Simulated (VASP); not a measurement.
In3Cu: single point with PBE

In3Cu:

```
In Cu
1.0
     4.34443    0.00000    0.00000
     0.00000    4.34443    0.00000
     0.00000    0.00000    4.34443
In Cu
3 1
Direct
  0.00000 0.50000 0.50000
  0.50000 0.00000 0.50000
  0.50000 0.50000 0.00000
  0.00000 0.00000 0.00000
```

The cell comes from a database or a generator and needn't be the stable form of this composition.


```yaml
Program: VASP 6.6.1
Task: single point
Functional: PBE
Potentials_or_basis: VASP PAW PBE potentials, release 64 (In_d, Cu)
Cutoff: 520 eV
k_mesh: 10 × 10 × 10
Occupations: gaussian, width 0.1 eV
Spin: no spin polarisation
```

```json
{"Pressure": "6.1 GPa", "Band gap on the k mesh": "none (metal or under the smearing width)"}
```

Levels at points of the mesh, in eV from the Fermi level:
```
           k point  band 23  band 24  band 25  band 26  band 27  band 28
(0.00, 0.00, 0.00)    -2.14    -2.14    -0.46    -0.46     0.65     5.35
(0.50, 0.00, 0.00)    -0.31     0.43     0.43     1.06     1.06     1.27
(0.50, 0.50, 0.00)    -2.55    -2.43     2.42     2.56     3.07     3.07
(0.50, 0.50, 0.50)    -2.63    -2.63    -1.96    -1.96    -1.96    -1.26
```

It took 2.4 min on 1 thread of AMD EPYC 9R45 (Zen 5) (shared host), peak memory 0.23 GiB.
